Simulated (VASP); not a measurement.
# NiRh (R-3m) in VASP: notebook, part 2 of 3

VASP 6.6.1. The steps go on from the part before.

## 4. Single point, PBEsol, collinear spin, ferromagnetic start

File INCAR:

```
SYSTEM = NiRh
PREC = Accurate
ENCUT = 520
EDIFF = 1E-6
ISMEAR = -1
SIGMA = 0.05
LREAL = .False.
LASPH = .True.
NELM = 150
ALGO = Normal
ISIF = 2
LWAVE = .False.
LCHARG = .True.
ISPIN = 2
MAGMOM = 0.62 0.26
LORBIT = 11
NUPDOWN = 0.88
LMAXMIX = 4
GGA = PS
LELF = .True.
LVHAR = .True.
NBANDS = 24
```

File KPOINTS:

```
regular mesh
0
Gamma
  15 15 15
  0 0 0
```

File POSCAR:

```
NiRh
1.0
    1.3141283400      0.7587123509      4.1117064147
   -1.3141283400      0.7587123509      4.1117064147
    0.0000000000     -1.5174247017      4.1117064147
Ni Rh
1 1
Direct
    0.0000000000      0.0000000000      0.0000000000
    0.5000000000      0.5000000000      0.5000000000
```

Potentials or basis: VASP PAW PBE potentials, release 64 (Ni, Rh_pv).

Command:

```
$ cat potpaw_PBE.64/Ni/POTCAR potpaw_PBE.64/Rh_pv/POTCAR > POTCAR
$ mpirun -np 1 vasp_std > vasp.out
```

OUTCAR:

```text
SYSTEM = NiRh
   PREC = Accurate
   ENCUT = 520
   EDIFF = 1E-6
   ISMEAR = -1
   LREAL = .False.
   LASPH = .True.
   NELM = 150
   ISIF = 2
   ISPIN = 2
   LORBIT = 11
   NUPDOWN = 0.88
   GGA = PS

 ion  position               nearest neighbor table
   1  0.000  0.000  0.000-   2 2.56   2 2.56   2 2.56   2 2.56   2 2.56   2 2.56
   2  0.500  0.500  0.500-   1 2.56   1 2.56   1 2.56   1 2.56   1 2.56   1 2.56

  LATTYP: Found a trigonal (rhomboedric) cell.
 ALAT       =     4.3827739351
 COS(alpha) =     0.8201926594

  Lattice vectors:

 A1 = (   1.3141283400,   0.7587123509,   4.1117064147)
 A2 = (  -1.3141283400,   0.7587123509,   4.1117064147)
 A3 = (   0.0000000000,  -1.5174247017,   4.1117064147)

Analysis of symmetry for initial positions (statically):
=====================================================================
 Subroutine PRICEL returns:
 Original cell was already a primitive cell.

 Routine SETGRP: Setting up the symmetry group for a
 trigonal (rhombohedral) supercell.

 Subroutine GETGRP returns: Found 12 space group operations
 (whereof 12 operations were pure point group operations)
 out of a pool of 12 trial point group operations.

The static configuration has the point symmetry D_3d.

Analysis of symmetry for dynamics (positions and initial velocities):
=====================================================================
 Subroutine PRICEL returns:
 Original cell was already a primitive cell.

 Routine SETGRP: Setting up the symmetry group for a
 trigonal (rhombohedral) supercell.

 Subroutine GETGRP returns: Found 12 space group operations
 (whereof 12 operations were pure point group operations)
 out of a pool of 12 trial point group operations.

The dynamic configuration has the point symmetry D_3d.

Analysis of structural, dynamic, and magnetic symmetry:
=====================================================================
 Subroutine PRICEL returns:
 Original cell was already a primitive cell.

 Routine SETGRP: Setting up the symmetry group for a
 trigonal (rhombohedral) supercell.

 Subroutine GETGRP returns: Found 12 space group operations
 (whereof 12 operations were pure point group operations)
 out of a pool of 12 trial point group operations.

The overall configuration has the point symmetry D_3d.

 Subroutine INISYM returns: Found 12 space group operations
 (whereof 12 operations are pure point group operations),
 and found     1 'primitive' translations

----------------------------------------------------------------------------------------

                                     Primitive cell

  volume of cell :      24.5973

  direct lattice vectors                    reciprocal lattice vectors
     1.314128340  0.758712351  4.111706415     0.380480342  0.219670428  0.081069342
    -1.314128340  0.758712351  4.111706415    -0.380480342  0.219670428  0.081069342
     0.000000000 -1.517424702  4.111706415     0.000000000 -0.439340856  0.081069342

  length of vectors
     4.382773935  4.382773935  4.382773935     0.446757905  0.446757905  0.446757905

  position of ions in fractional coordinates (direct lattice)
     0.000000000  0.000000000  0.000000000
     0.500000000  0.500000000  0.500000000

  ion indices of the primitive-cell ions
   primitive index   ion index
[... 61 lines left out ...]
   ions per type =               1   1
   NGX,Y,Z   is equivalent  to a cutoff of  13.66, 13.66, 13.66 a.u.
   NGXF,Y,Z  is equivalent  to a cutoff of  27.31, 27.31, 27.31 a.u.
 SYSTEM =  NiRh
   PREC   = accura    normal or accurate (medium, high low for compatibility)
   ISTART =      0    job   : 0-new  1-cont  2-samecut
   ICHARG =      2    charge: 1-file 2-atom 10-const
   ISPIN  =      2    spin polarized calculation?
   LNONCOLLINEAR =      F non collinear calculations
   LSORBIT =      F    spin-orbit coupling
   LASPH  =      T    aspherical Exc in radial PAW
   ENCUT  =  520.0 eV  38.22 Ry    6.18 a.u.   8.15  8.15  8.15*2*pi/ulx,y,z
   NELM   =    150;   NELMIN=  2; NELMDL= -5     # of ELM steps
   EDIFF  = 0.1E-05   stopping-criterion for ELM
   LREAL  =      F    real-space projection
   EDIFFG = 0.1E-04   stopping-criterion for IOM
   NSW    =      0    number of steps for IOM
   IBRION =     -1    ionic relax: 0-MD 1-quasi-New 2-CG
   NFREE  =      0    steps in history (QN), initial steepest desc. (CG)
   ISIF   =      2    stress and relaxation
   ISYM   =      2    0-nonsym 1-usesym 2-fastsym
   POTIM  = 0.5000    time-step for ionic-motion
   TEBEG  =    0.0;   TEEND  =   0.0 temperature during run
   PSTRESS=    0.0 pullay stress
   NELECT =      25.0000    total number of electrons
   NUPDOWN=       0.8800    fix difference up-down
   EMIN   =  10.00;   EMAX   =-10.00  energy-range for DOS
   EFERMI =   0.00;   METHOD = LEGACY
   ISMEAR =    -1;   SIGMA  =   0.05  broadening in eV -4-tet -1-fermi 0-gaus
   EFERMI_NEDOS =   21; number of points for ismear=-14 and -15
   IALGO  =     38    algorithm
   IMIX   =      4    mixing-type and parameters
     AMIX     =   0.40;   BMIX     =  1.00
     AMIX_MAG =   1.60;   BMIX_MAG =  1.00
  volume/ion in A,a.u.               =      12.30        83.00
  Fermi-wavevector in a.u.,A,eV,Ry     =   1.645983  3.110457 36.861731  2.709261
  Thomas-Fermi vector in A             =   2.735688
   LORBIT       =     11    0 simple, 1 ext, 2 COOP (PROOUT), +10 PAW based schemes
   GGA     = PS    functional components
   LHFCALC =     F    Hartree Fock is set to
   AEXX    =    0.0000 exact exchange contribution
   IVDW    =     0    specifies the selected vdW correction
   LEPSILON=     F    determine dielectric tensor
   LRPA    =     F    only Hartree local field effects (RPA)
 spin polarized calculation
  energy-cutoff  :      520.00
  volume of cell :       24.60
 maximum number of plane-waves:       675
 NGX is ok and might be reduce to    36
   NGX = 17   NGY = 17   NGZ = 17

 number of electron      25.0000004 magnetization       0.8800000

 Free energy of the ion-electron system (eV)
  ---------------------------------------------------
  ext. energy  EPLUGINS =         0.00000000
  ---------------------------------------------------
  free energy    TOTEN  =       -14.14598485 eV

  energy without entropy =      -14.11328211  energy(sigma->0) =      -14.12963348

 E-fermi :  10.5739     XC(G=0): -13.8648

 val. band max:       10.5730709113   @ k =   0.3333   0.3333   0.0000
 cond. band min:      10.5715808242   @ k =   0.2667   0.2667   0.2000
 fundamental gap:     -0.0014900871
 Fermi energy:        10.5714192817

 spin component 1

 k-point     1 :       0.0000    0.0000    0.0000
  band No.  band energies     occupation
      1     -36.0696      1.00000
      2     -35.7683      1.00000
      3     -35.7683      1.00000
      4       2.1140      1.00000
      5       4.8540      1.00000
      6       7.4153      1.00000
[... 637 lines left out ...]
     23      34.3210      0.00000
     24      35.9437      0.00000

 [... further k-points ...]

 spin component 2

 k-point     1 :       0.0000    0.0000    0.0000
  band No.  band energies     occupation
      1     -35.7911      1.00000
      2     -35.5338      1.00000
      3     -35.5338      1.00000
      4       2.1423      1.00000
      5       5.0382      1.00000
      6       7.6511      1.00000
[... 637 lines left out ...]
     23      34.3837      0.00000
     24      35.9906      0.00000

 [... further k-points ...]
[... 5 lines left out ...]
  --------------------------------------------------------------------------------------
  -------------------------------------------------------------------------------------
  Total       -0.5538344     -0.5538344     -0.0082496     -0.0000000     -0.0000000     -0.0000000
  in kB      -36.0746558    -36.0746558     -0.5373476     -0.0000000     -0.0000000     -0.0000000
  external PRESSURE =     -24.2288864 kB  Pullay stress =       0.0000000 kB

 VOLUME and BASIS-vectors are now :
 -----------------------------------------------------------------------------
  energy-cutoff  :      520.00
  volume of cell :       24.60
      direct lattice vectors                 reciprocal lattice vectors
     1.314128340  0.758712351  4.111706415     0.380480342  0.219670428  0.081069342
    -1.314128340  0.758712351  4.111706415    -0.380480342  0.219670428  0.081069342
     0.000000000 -1.517424702  4.111706415     0.000000000 -0.439340856  0.081069342

 POSITION                                       TOTAL-FORCE (eV/Angst)
 -----------------------------------------------------------------------------------
      0.00000      0.00000      0.00000        -0.000000      0.000000     -0.000000
      0.00000      0.00000      6.16756         0.000000     -0.000000      0.000000
 -----------------------------------------------------------------------------------
    total drift:                                0.000000     -0.000000      0.000000

  FREE ENERGIE OF THE ION-ELECTRON SYSTEM (eV)
  ---------------------------------------------------
  free  energy   TOTEN  =       -14.1459848511 eV

  energy  without entropy=      -14.1132821080  energy(sigma->0) =      -14.12963348

 total charge

# of ion       s       p       d       tot
------------------------------------------
    1        0.478   0.485   8.298   9.261
    2        0.434   6.321   7.106  13.862
--------------------------------------------------
tot          0.912   6.807  15.404  23.123

 magnetization (x)

# of ion       s       p       d       tot
------------------------------------------
    1       -0.002  -0.009   0.598   0.586
    2       -0.001  -0.005   0.309   0.303
--------------------------------------------------
tot         -0.003  -0.014   0.907   0.889
```

OSZICAR:

```text
N       E                     dE             d eps       ncg     rms          rms(c)
DAV:   1     0.195247891562E+03    0.19525E+03   -0.13096E+04 35480   0.132E+03
DAV:   2    -0.896234591225E+01   -0.20421E+03   -0.19466E+03 34496   0.336E+02
DAV:   3    -0.162133081844E+02   -0.72510E+01   -0.71489E+01 41440   0.699E+01
DAV:   4    -0.162955887021E+02   -0.82281E-01   -0.82202E-01 36840   0.714E+00
DAV:   5    -0.162976250339E+02   -0.20363E-02   -0.20359E-02 37136   0.115E+00    0.185E+01
DAV:   6    -0.232391125081E+02   -0.69415E+01   -0.86374E+01 40536   0.106E+02    0.295E+01
DAV:   7    -0.143505950816E+02    0.88885E+01   -0.13577E+01 41488   0.564E+01    0.570E+00
DAV:   8    -0.144317630962E+02   -0.81168E-01   -0.48832E+00 45024   0.245E+01    0.723E+00
DAV:   9    -0.142050194850E+02    0.22674E+00   -0.57640E-01 49176   0.722E+00    0.344E+00
DAV:  10    -0.141452284187E+02    0.59791E-01   -0.25673E-01 43304   0.578E+00    0.536E-01
DAV:  11    -0.141472001990E+02   -0.19718E-02   -0.13501E-02 47232   0.904E-01    0.572E-01
DAV:  12    -0.141464324512E+02    0.76775E-03   -0.21610E-03 41864   0.597E-01    0.331E-01
DAV:  13    -0.141462048775E+02    0.22757E-03   -0.40340E-04 45656   0.243E-01    0.202E-01
DAV:  14    -0.141460336661E+02    0.17121E-03   -0.26912E-04 46336   0.192E-01    0.996E-02
DAV:  15    -0.141459835406E+02    0.50125E-04   -0.16015E-04 49616   0.129E-01    0.315E-02
DAV:  16    -0.141459849671E+02   -0.14265E-05   -0.81369E-06 38472   0.240E-02    0.194E-02
DAV:  17    -0.141459848511E+02    0.11601E-06   -0.25767E-06 17040   0.132E-02
   1 F= -.14145985E+02 E0= -.14129633E+02  d E =-.327027E-01  mag=     0.8800
```

stdout:

```text
POSCAR found type information on POSCAR NiRh
 POSCAR found :  2 types and       2 ions
 scaLAPACK will be used
 -----------------------------------------------------------------------------
|                                                                             |
|                                                                             |
|     You enforced a specific xc type in the INCAR file but a different       |
|     I HOPE YOU KNOW WHAT YOU ARE DOING!                                     |
|                                                                             |
 -----------------------------------------------------------------------------

 LDA part: xc-table for (Slater+PW92), standard interpolation
 POSCAR, INCAR and KPOINTS ok, starting setup
 FFT: planning ... GRIDC
 FFT: planning ... GRID_SOFT
 FFT: planning ... GRID
 WAVECAR not read
 entering main loop
```

Run time: 29 min. Hardware: 1 thread of AMD EPYC 7R43 (Zen 3), shared host; peak memory 0.45 GiB.

Results:

```yaml
Free_energy: -14.1460 eV
Pressure: -2.4 GPa
Net_moment: 0.88 μB per cell
Site_moments: Ni +0.59; Rh +0.30 μB
Valence_electrons_inside_the_program's_atomic_spheres: Ni 9.26; Rh 13.86
```

Caveat: the PAW data sets were made with another functional, which shifts forces and pressure a little; the total moment is fixed, so each spin has its own Fermi level.

(Continued in part 3 of 3.)
